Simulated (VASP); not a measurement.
# Settings for Sb: core levels, initial state

Sb, R-3m (no. 166), 2 atoms in the cell. PBEsol, core levels, initial state; PAW potentials Sb (PBE set). VASP 6.6.1.

Wanted: core level below the reference within 0.02 eV.

POSCAR:
```
Sb
1.0
    2.1542000000      1.2437279499      3.7580000000
   -2.1542000000      1.2437279499      3.7580000000
    0.0000000000     -2.4874558998      3.7580000000
Sb
2
Direct
    0.7665100000      0.7665100000      0.7665100000
    0.2334900000      0.2334900000      0.2334900000
```

The series start from ENCUT (eV): 300; k mesh: 11 × 11 × 11; EDIFF (eV): 1e-7; PREC: Accurate; LREAL: no; ALGO: Normal. Each series keeps the choices made before it, and each single choice may use up half of a tolerance.

## ENCUT (eV)

| ENCUT (eV) | Core level below the reference, largest deviation (eV) | SCF iterations | Time (s) |
|---|---|---|---|
| 200 | 0.000 | 11 | 9.2 |
| 250 | 0.004 | 11 | 9.3 |
| 300 | 0.004 | 11 | 20 |
| 350 | 0.001 | 11 | 19 |
| 400 | 0.000 | 11 | 26 |
| 500 (reference) | 0.000 | 11 | 33 |

Chosen: 200, the loosest value from which every tighter one stays within half of the tolerance.

## k mesh

| k mesh | Core level below the reference, largest deviation (eV) | SCF iterations | Time (s) |
|---|---|---|---|
| 6 × 6 × 6 | 0.054 | 12 | 3.9 |
| 11 × 11 × 11 | 0.036 | 11 | 9.2 |
| 13 × 13 × 13 | 0.007 | 11 | 11 |
| 15 × 15 × 15 (reference) | 0.000 | 11 | 16 |

Chosen: 13 × 13 × 13.

## EDIFF (eV)

| EDIFF (eV) | Core level below the reference, largest deviation (eV) | SCF iterations | Time (s) |
|---|---|---|---|
| 0.0001 | 0.003 | 8 | 8.3 |
| 1e-5 | 0.001 | 9 | 9.4 |
| 1e-6 | 0.000 | 10 | 11 |
| 1e-7 | 0.000 | 11 | 11 |
| 1e-8 (reference) | 0.000 | 14 | 15 |

Chosen: 0.0001.

## PREC

| PREC | Core level below the reference, largest deviation (eV) | SCF iterations | Time (s) |
|---|---|---|---|
| Accurate | 0.000 | 8 | 8.3 |
| Normal | 0.000 | 8 | 5.2 |

Chosen: Accurate; Normal would be accurate enough too and is faster here.

## LREAL

| LREAL | Core level below the reference, largest deviation (eV) | SCF iterations | Time (s) |
|---|---|---|---|
| no | 0.000 | 8 | 8.3 |
| Auto | 0.000 | 8 | 20 |

Chosen: no; no other choice that stays within half of the tolerance saves 30 % of the time.

## ALGO

| ALGO | Core level below the reference, largest deviation (eV) | SCF iterations | Time (s) |
|---|---|---|---|
| Normal | 0.000 | 8 | 8.3 |
| Fast | 0.002 | 8 | 9.4 |
| All | 0.001 | 9 | 11 |

Chosen: Normal.

## All choices together

| Input | Core level below the reference, largest deviation (eV) | Time (s) |
|---|---|---|
| chosen settings | 0.010 | 8.3 |
| reference settings throughout | 0.000 | 81 |

The tolerance is met.

Values of the reference run: Core level below the reference: 511.1, 511.1 eV below the Fermi level.

## The input

INCAR:
```
GGA = PS
PREC = Accurate
ENCUT = 200
EDIFF = 1E-4
LREAL = False
LASPH = True
ALGO = Normal
NELM = 120
LWAVE = False
LCHARG = False
ISMEAR = 0
SIGMA = 0.02
ICORELEVEL = 1
KPAR = 2
```

KPOINTS:
```
Automatic mesh
0
Gamma
  13 13 13
  0 0 0
```

Commands:
```
cat potpaw_PBE.64/Sb/POTCAR > POTCAR
mpirun -np 2 vasp_std > vasp.out
```

Limits: Levels are depths of Sb 3d below the Fermi level, elements in the POSCAR's order.

The chosen input took VASP 6.6.1 8.3 s on 2 cores (Intel Xeon Platinum 8488C (Sapphire Rapids)), a shared host.
